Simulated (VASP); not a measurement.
# MgMnGe: the relaxed cell at several levels

Which functional gives the lattice of MgMnGe as experiment finds it, and is a dearer one worth its cost? The levels: PBEsol, LDA, PBE, r2SCAN and PBEsol + D3(BJ). The start is a cell from a database of measured crystal structures.

Calculated with VASP 6.6.1; PBEsol, spin-polarised from a ferromagnetic start; plane waves and PAW (Mg, Mn_pv, Ge_d), in the first sound run; inputs show where later runs differ.

This is a report of a sequence of runs, with most program output left out.

### Step 1. The structure

Before any relaxation, the start is as follows. It takes space group P4/nmm (No. 129, tetragonal). Conventional cell: a = 3.970 Å, b = 3.970 Å, c = 6.552 Å, α = 90.00°, β = 90.00°, γ = 90.00°. Mg has 5 Ge at 2.71 to 2.87 Å and 4 Mn at 2.97 Å nearest. Nearest to Mn lie 4 Ge at 2.57 Å and 4 Mn at 2.81 Å and 4 Mg at 2.97 Å. Nearest to Ge lie 4 Mn at 2.57 Å and 5 Mg at 2.71 to 2.87 Å. Farther neighbours are not listed.

### Step 2. Relaxation with PBEsol

Properties are meant for the cell that this level of theory prefers, so cell and atoms are relaxed first (ISIF = 3) until forces and stress are small; EDIFFG sets the threshold. PBEsol restores the gradient expansion of exchange and is tuned for the cells of solids.

INCAR

```
SYSTEM = MgMnGe
PREC = Accurate
ENCUT = 520
EDIFF = 1E-06
NELM = 100
ISMEAR = -1
SIGMA = 0.05
LREAL = .FALSE.
ALGO = Normal
GGA = PS
NBANDS = 43
ISPIN = 2
MAGMOM = 0 0 4 4 0 0
LASPH = .TRUE.
LMAXMIX = 4
LORBIT = 11
LWAVE = .FALSE.
LCHARG = .FALSE.
KPAR = 2
IBRION = 2
NSW = 60
ISIF = 3
EDIFFG = -0.01
```

POSCAR

```
MgMnGe
1.0
    3.9700000000      0.0000000000      0.0000000000
    0.0000000000      3.9700000000      0.0000000000
    0.0000000000      0.0000000000      6.5520000000
Mg Mn Ge
2 2 2
Direct
    0.5000000000      0.0000000000      0.1623000000
    0.0000000000      0.5000000000      0.8377000000
    0.0000000000      0.0000000000      0.5000000000
    0.5000000000      0.5000000000      0.5000000000
    0.5000000000      0.0000000000      0.7483000000
    0.0000000000      0.5000000000      0.2517000000
```

KPOINTS

```
Automatic mesh
0
Gamma
6 6 4
0 0 0
```

Potentials, in the order of the species: Mg, Mn_pv and Ge_d (PBE family, release 64).

The run is started by

```console
$ mpirun -np 2 vasp_std
```

Run time: 7.1 min. Hardware: 2 MPI ranks of Intel Xeon 6975P-C (Granite Rapids), shared host; peak memory 0.74 GiB.

The magnetic state follows from one typed start and may not be the lowest. The k-mesh is coarse for a metal. The PAW data sets were made with PBE, which is usual practice but a small mismatch for other functionals. After so large a change of volume the plane waves of the start cell no longer fit, so the final stress carries a basis-set error. The run keeps the 16 symmetry operations of its start, so it cannot find a distortion of lower symmetry.

Relaxation path:

```
step  energy less that of the first step (eV)  largest force (eV/Å)  pressure (GPa)  volume (Å³)
   1                                   0.0000                0.9731           -7.03       103.27
   2                                  -0.3391                0.2665            1.45        92.38
   3                                  -0.3410                0.3280            0.82        92.94
   4                                  -0.3410                0.3495            0.59        93.14
   5                                  -0.3584                0.1639            0.33        93.65
   6                                  -0.3624                0.0355            0.20        94.04
   7                                  -0.3624                0.0291            0.20        94.06
   8                                  -0.3630                0.0222           -0.15        94.38
   9                                  -0.3630                0.0226           -0.08        94.37
  10                                  -0.3631                0.0055            0.02        94.27
```

```
conventional cell, symmetrised  before  after  change
                         a (Å)   3.970  3.825  -3.7 %
                         b (Å)   3.970  3.825  -3.7 %
                         c (Å)   6.552  6.443  -1.7 %
              volume (Å³/atom)   17.21  15.71  -8.7 %
```

The atoms that moved most (Å, as changes of fractional coordinates times the final cell):

```
atom     dx     dy      dz  length
 Ge6  0.000  0.000   0.078   0.078
 Ge5  0.000  0.000  -0.078   0.078
 Mg2  0.000  0.000  -0.039   0.039
 Mg1  0.000  0.000   0.039   0.039
```

Final coordinates:

```cif
data_structure
_symmetry_space_group_name_H-M 'P 1'
_symmetry_Int_Tables_number 1
_cell_length_a 3.8250
_cell_length_b 3.8250
_cell_length_c 6.4432
_cell_angle_alpha 90.000
_cell_angle_beta 90.000
_cell_angle_gamma 90.000
_cell_volume 94.27
loop_
_atom_site_label
_atom_site_type_symbol
_atom_site_fract_x
_atom_site_fract_y
_atom_site_fract_z
_atom_site_occupancy
Mg1 Mg 0.50000 0.00000 0.16833 1
Mg2 Mg 0.00000 0.50000 0.83167 1
Mn3 Mn 0.00000 0.00000 0.50000 1
Mn4 Mn 0.50000 0.50000 0.50000 1
Ge5 Ge 0.50000 0.00000 0.73616 1
Ge6 Ge 0.00000 0.50000 0.26384 1
```

This step gave:

```yaml
electrons: 58
bands: 43
irreducible_k_points: 30
symmetry_operations: 16
free_energy_toten: -34.02 eV
energy_at_zero_smearing: -34.01 eV
fermi_energy: 6.326 eV
pressure: 0.01933 GPa
moment_of_the_cell_from_the_last_line_of_the_log: 3.636 μB
metallic: yes
scf_cycles_over_all_ionic_steps: 85
```

Spin moment in the PAW sphere by atom:

```
atom  spin moment in the PAW sphere (μB)
 Mg1                               -0.02
 Mg2                               -0.02
 Mn3                                1.97
 Mn4                                1.97
 Ge5                               -0.10
 Ge6                               -0.10
```

It ends with a largest force of 0.005 eV/Å and a pressure of 0.02 GPa. The volume lies -8.7 % from that of the database's start, which holds the thermal and zero-point expansion of its experiment. The conventional cell has a = 3.825 and c = 6.443 Å. The largest moment is 1.97 μB.

### Step 3. Relaxation with LDA

This step: LDA, spin-polarised from a ferromagnetic start; plane waves and PAW (Mg, Mn_pv, Ge_d) (VASP 6.6.1).

LDA, the lowest rung, knows the local density alone.

INCAR: that of step 2 with these lines changed.

```diff
@@ -9,3 +9,3 @@
 ALGO = Normal
-GGA = PS
+GGA = CA
 NBANDS = 43
```

POSCAR is that of step 2.

KPOINTS is that of step 2.

The run is started by

```console
$ mpirun -np 2 vasp_std
```

Run time: 7.4 min. Hardware: 2 MPI ranks; peak memory 0.63 GiB; 15 min of CPU time.

The PAW data sets were made with PBE, though LDA sets exist; this is a small mismatch.

Step by step:

```
step  energy less that of the first step (eV)  largest force (eV/Å)  pressure (GPa)  volume (Å³)
   1                                   0.0000                1.3494          -11.93       103.27
   2                                  -0.5647                0.1998            8.10        85.28
   3                                  -0.6747                0.3909            0.65        89.75
   4                                  -0.6930                0.1728            0.46        90.25
   5                                  -0.6976                0.0117            0.35        90.65
   6                                  -0.6976                0.0070            0.27        90.67
   7                                  -0.6983                0.0193           -0.17        91.05
   8                                  -0.6983                0.0179            0.01        91.03
   9                                  -0.6983                0.0186           -0.18        91.04
  10                                  -0.6983                0.0191           -0.07        91.03
  11                                  -0.6984                0.0111           -0.01        90.97
  12                                  -0.6984                0.0097            0.10        90.96
  13                                  -0.6984                0.0073           -0.07        91.05
  14                                  -0.6984                0.0086           -0.01        90.99
```

```
conventional cell, symmetrised  before  after   change
                         a (Å)   3.970  3.788   -4.6 %
                         b (Å)   3.970  3.788   -4.6 %
                         c (Å)   6.552  6.342   -3.2 %
              volume (Å³/atom)   17.21  15.16  -11.9 %
```

The atoms that moved most (Å, as changes of fractional coordinates times the final cell):

```
atom     dx     dy      dz  length
 Ge6  0.000  0.000   0.083   0.083
 Ge5  0.000  0.000  -0.083   0.083
 Mg1  0.000  0.000   0.043   0.043
 Mg2  0.000  0.000  -0.043   0.043
```

The relaxed structure:

```
Mg Mn Ge
1.0
     3.78768    0.00000    0.00000
     0.00000    3.78768    0.00000
     0.00000    0.00000    6.34225
Mg Mn Ge
2 2 2
Direct
  0.50000 0.00000 0.16909
  0.00000 0.50000 0.83091
  0.00000 0.00000 0.50000
  0.50000 0.50000 0.50000
  0.50000 0.00000 0.73523
  0.00000 0.50000 0.26477
```

This step gave:

```yaml
free_energy_toten: -35.43 eV
energy_at_zero_smearing: -35.42 eV
fermi_energy: 6.474 eV
pressure: -0.01160 GPa
moment_of_the_cell_from_the_last_line_of_the_log: 3.246 μB
scf_cycles_over_all_ionic_steps: 110
```

Spin moment in the PAW sphere by atom:

```
atom  spin moment in the PAW sphere (μB)
 Mg1                               -0.01
 Mg2                               -0.01
 Mn3                                1.72
 Mn4                                1.72
 Ge5                               -0.07
 Ge6                               -0.07
```

It ends at 15.16 Å³/atom, -11.9 % from the start, with -0.01 GPa left. The conventional cell has a = 3.788 and c = 6.342 Å. The largest moment is 1.72 μB.

### Step 4. Relaxation with PBE

This step: PBE, spin-polarised from a ferromagnetic start; plane waves and PAW (Mg, Mn_pv, Ge_d) (VASP 6.6.1).

PBE, the usual starting point, adds the gradient of the density.

INCAR: that of step 3 with these lines changed.

```diff
@@ -9,3 +9,3 @@
 ALGO = Normal
-GGA = CA
+GGA = PE
 NBANDS = 43
```

POSCAR is that of step 3.

KPOINTS is that of step 3.

The run is started by

```console
$ mpirun -np 2 vasp_std
```

It took 8.5 min on 2 MPI ranks; peak memory 0.74 GiB.

Step by step:

```
step  energy less that of the first step (eV)  largest force (eV/Å)  pressure (GPa)  volume (Å³)
   1                                   0.0000                0.7041           -3.59       103.27
   2                                  -0.1252                0.3249           -0.20        97.60
   3                                  -0.1281                0.2092            0.91        96.51
   4                                  -0.1282                0.2260            0.83        96.66
   5                                  -0.1402                0.0842            0.44        97.30
   6                                  -0.1425                0.0166            0.19        97.77
   7                                  -0.1425                0.0201            0.22        97.74
   8                                  -0.1429                0.0252           -0.14        98.11
   9                                  -0.1429                0.0245           -0.05        98.05
  10                                  -0.1429                0.0247           -0.12        98.07
  11                                  -0.1429                0.0245           -0.05        98.06
  12                                  -0.1430                0.0176           -0.02        98.01
  13                                  -0.1430                0.0120            0.04        97.96
  14                                  -0.1430                0.0117            0.00        97.97
  15                                  -0.1431                0.0067            0.06        97.96
```

```
conventional cell, symmetrised  before  after  change
                         a (Å)   3.970  3.879  -2.3 %
                         b (Å)   3.970  3.879  -2.3 %
                         c (Å)   6.552  6.511  -0.6 %
              volume (Å³/atom)   17.21  16.33  -5.1 %
```

The atoms that moved most (Å, as changes of fractional coordinates times the final cell):

```
atom     dx     dy      dz  length
 Ge6  0.000  0.000   0.064   0.064
 Ge5  0.000  0.000  -0.064   0.064
 Mg2  0.000  0.000  -0.044   0.044
 Mg1  0.000  0.000   0.044   0.044
```

Final coordinates:

```xyz
6
Lattice="3.8790 0.0000 0.0000 0.0000 3.8790 0.0000 0.0000 0.0000 6.5107" Properties=species:S:1:pos:R:3 pbc="T T T"
Mg    1.9395    0.0000    1.1006
Mg    0.0000    1.9395    5.4100
Mn    0.0000    0.0000    3.2553
Mn    1.9395    1.9395    3.2553
Ge    1.9395    0.0000    4.8075
Ge    0.0000    1.9395    1.7032
```

Spin moment in the PAW sphere by atom:

```
atom  spin moment in the PAW sphere (μB)
 Mg1                               -0.02
 Mg2                               -0.02
 Mn3                                2.12
 Mn4                                2.12
 Ge5                               -0.11
 Ge6                               -0.11
```

It ends at 16.33 Å³/atom, -5.1 % from the start, with 0.06 GPa left. The conventional cell has a = 3.879 and c = 6.511 Å. Against its usual tendency, PBE gives a cell smaller than the listed one. The largest moment is 2.12 μB.

### Step 5. Relaxation with r2SCAN

This step: r2SCAN, spin-polarised from a ferromagnetic start; plane waves and PAW (Mg, Mn_pv, Ge_d) (VASP 6.6.1).

r2SCAN adds the kinetic-energy density, costs more than a GGA and is run with LASPH.

INCAR: that of step 4 with these lines changed.

```diff
@@ -9,3 +9,4 @@
 ALGO = Normal
-GGA = PE
+METAGGA = R2SCAN
+LASPH = .TRUE.
 NBANDS = 43
@@ -13,3 +14,2 @@
 MAGMOM = 0 0 4 4 0 0
-LASPH = .TRUE.
 LMAXMIX = 4
```

POSCAR is that of step 4.

KPOINTS is that of step 4.

The run is started by

```console
$ mpirun -np 2 vasp_std
```

It took 25 min on 2 MPI ranks; peak memory 0.77 GiB; 46 min of CPU time.

SCAN-type functionals tend to overstate the moments of itinerant magnets.

Relaxation path:

```
step  energy less that of the first step (eV)  largest force (eV/Å)  pressure (GPa)  volume (Å³)
   1                                   0.0000                0.1847            0.50       103.27
   2                                  -0.0098                0.1184            0.10       104.06
   3                                  -0.0134                0.0535           -0.40       105.13
   4                                  -0.0136                0.0569           -0.34       104.97
   5                                  -0.0145                0.0311            0.06       104.42
   6                                  -0.0145                0.0325            0.04       104.45
   7                                  -0.0147                0.0181            0.02       104.49
   8                                  -0.0147                0.0141            0.00       104.52
   9                                  -0.0147                0.0080           -0.04       104.52
  10                                  -0.0147                0.0119           -0.02       104.53
  11                                  -0.0148                0.0017           -0.02       104.53
```

```
conventional cell, symmetrised  before  after  change
                         a (Å)   3.970  4.013  +1.1 %
                         b (Å)   3.970  4.013  +1.1 %
                         c (Å)   6.552  6.490  -0.9 %
              volume (Å³/atom)   17.21  17.42  +1.2 %
```

The atoms that moved most (Å, as changes of fractional coordinates times the final cell):

```
atom     dx     dy      dz  length
 Ge6  0.000  0.000   0.021   0.021
 Ge5  0.000  0.000  -0.021   0.021
 Mg2  0.000  0.000  -0.020   0.020
 Mg1  0.000  0.000   0.020   0.020
```

The relaxed structure:

```xyz
6
Lattice="4.0131 0.0000 0.0000 0.0000 4.0131 0.0000 0.0000 0.0000 6.4904" Properties=species:S:1:pos:R:3 pbc="T T T"
Mg    2.0065    0.0000    1.0731
Mg    0.0000    2.0065    5.4173
Mn    0.0000    0.0000    3.2452
Mn    2.0065    2.0065    3.2452
Ge    2.0065    0.0000    4.8355
Ge    0.0000    2.0065    1.6549
```

It ends at 17.42 Å³/atom, +1.2 % from the start, with -0.02 GPa left. The conventional cell has a = 4.013 and c = 6.490 Å. The largest moment is 3.52 μB.

### Step 6. Relaxation with PBEsol + D3(BJ)

This step: PBEsol with D3(BJ), spin-polarised from a ferromagnetic start; plane waves and PAW (Mg, Mn_pv, Ge_d) (VASP 6.6.1).

A dispersion term adds the long-range attraction that semilocal functionals lack. D3 with Becke-Johnson damping keeps a finite attraction at short range.

INCAR: that of step 5 with these lines changed.

```diff
@@ -9,4 +9,4 @@
 ALGO = Normal
-METAGGA = R2SCAN
-LASPH = .TRUE.
+GGA = PS
+IVDW = 12
 NBANDS = 43
@@ -14,2 +14,3 @@
 MAGMOM = 0 0 4 4 0 0
+LASPH = .TRUE.
 LMAXMIX = 4
```

POSCAR is that of step 5.

KPOINTS is that of step 5.

The run is started by

```console
$ mpirun -np 2 vasp_std
```

It took 6.5 min on 2 MPI ranks; peak memory 0.76 GiB; 13 min of CPU time.

Dispersion corrections of this kind ignore metallic screening and tend to overbind metals.

It ends at 15.16 Å³/atom, -11.9 % from the start, with 0.09 GPa left. The conventional cell has a = 3.781 and c = 6.364 Å. The largest moment is 1.92 μB. Against plain PBEsol, the dispersion term moves a by -1.2 % and c by -1.2 %.

### Step 7. The cells as a table

This step: relaxed cells at several levels; plane waves and PAW (VASP 6.6.1).

This step runs nothing: it gathers the runs above.

Lengths are those of the conventional cell; cost is the wall time of each run, as given at its step, times its ranks, without the set-up around it. Results by level, by row:

```
          level  volume (Å³/atom)  change from the start (%)  a (Å)  c (Å)  largest site moment (μB)  cost (core minutes)
         PBEsol             15.71                       -8.7  3.825  6.443                      1.97                 14.3
            LDA             15.16                      -11.9  3.788  6.342                     1.724                 14.8
            PBE             16.33                       -5.1  3.879  6.511                     2.124                 17.1
         r2SCAN             17.42                        1.2  4.013   6.49                     3.522                 49.3
PBEsol + D3(BJ)             15.16                      -11.9  3.781  6.364                     1.923                   13
```

### Step 8. Summary of results

```yaml
volume_pbesol: 15.71 Å³/atom
volume_lda: 15.16 Å³/atom
volume_pbe: 16.33 Å³/atom
volume_r2scan: 17.42 Å³/atom
volume_pbesol_d3_bj: 15.16 Å³/atom
```

For MgMnGe the levels give volumes between 15.16 Å³/atom (PBEsol + D3(BJ)) and 17.42 Å³/atom (r2SCAN), a spread of 14.9 %, while the cost of the finished runs spans a factor of 3.8. Against the volume of the start, a cell from experiment, r2SCAN comes nearest (+1.2 %) and PBEsol + D3(BJ) lies farthest (-11.9 %); thermal expansion is in that cell alone. Within 2 % of it: r2SCAN. The costs hold the number of ionic steps as well as the price of the functional. SCAN-type functionals tend to overstate the moments of itinerant magnets. r2SCAN ended with a moment of the cell far from the others (6.8 against about 3.6 μB), so in another magnetic state, which bears on the volume. Against the listed lengths the levels give a from -4.8 % to +1.1 % and c from -3.2 % to -0.6 %. Adding D3(BJ) to PBEsol changes the volume by -3.5 % (a by -1.2 % and c by -1.2 %). Pairwise corrections of the D and TS kind ignore the screening in a metal, so they may overbind here. Within 0.02 Å all end in space group P4/nmm; the runs can't lower the symmetry of the start. The k-sampling is coarse for a metal, so the Fermi level, moments, pressures and the shape of the cell carry errors. Only the typed magnetic starts were tried, so the magnetic ground state may differ and with it the other results. The largest site moment differs between levels, from 1.72 μB (LDA) to 3.52 μB (r2SCAN); larger moments and larger volumes go together in magnets, so the two can't be judged apart. Each is a single relaxation on the plane waves of the start cell, so larger changes of volume carry a basis-set error that was not tested here. Zero-point and thermal expansion are not included.

[Lines on the potential files, build, host, timing and source positions are cut from VASP's logs without a mark.]

[Logs are printed without paths, hosts, clocks, repeated set-up lines and the standing remarks that a program may print on its own settings, such as how far it seeks lower states.]

[Hosts, paths, dates, database ids (printed as entryN), source tags and the programs' standing remarks are cut or masked in the printed files.]

[A measured line is paired with the nearest computed mode of its activity, which favours agreement.]

[In band tables of VASP the shares of atoms and orbitals are scaled to a sum of 1 inside the atoms' spheres.]
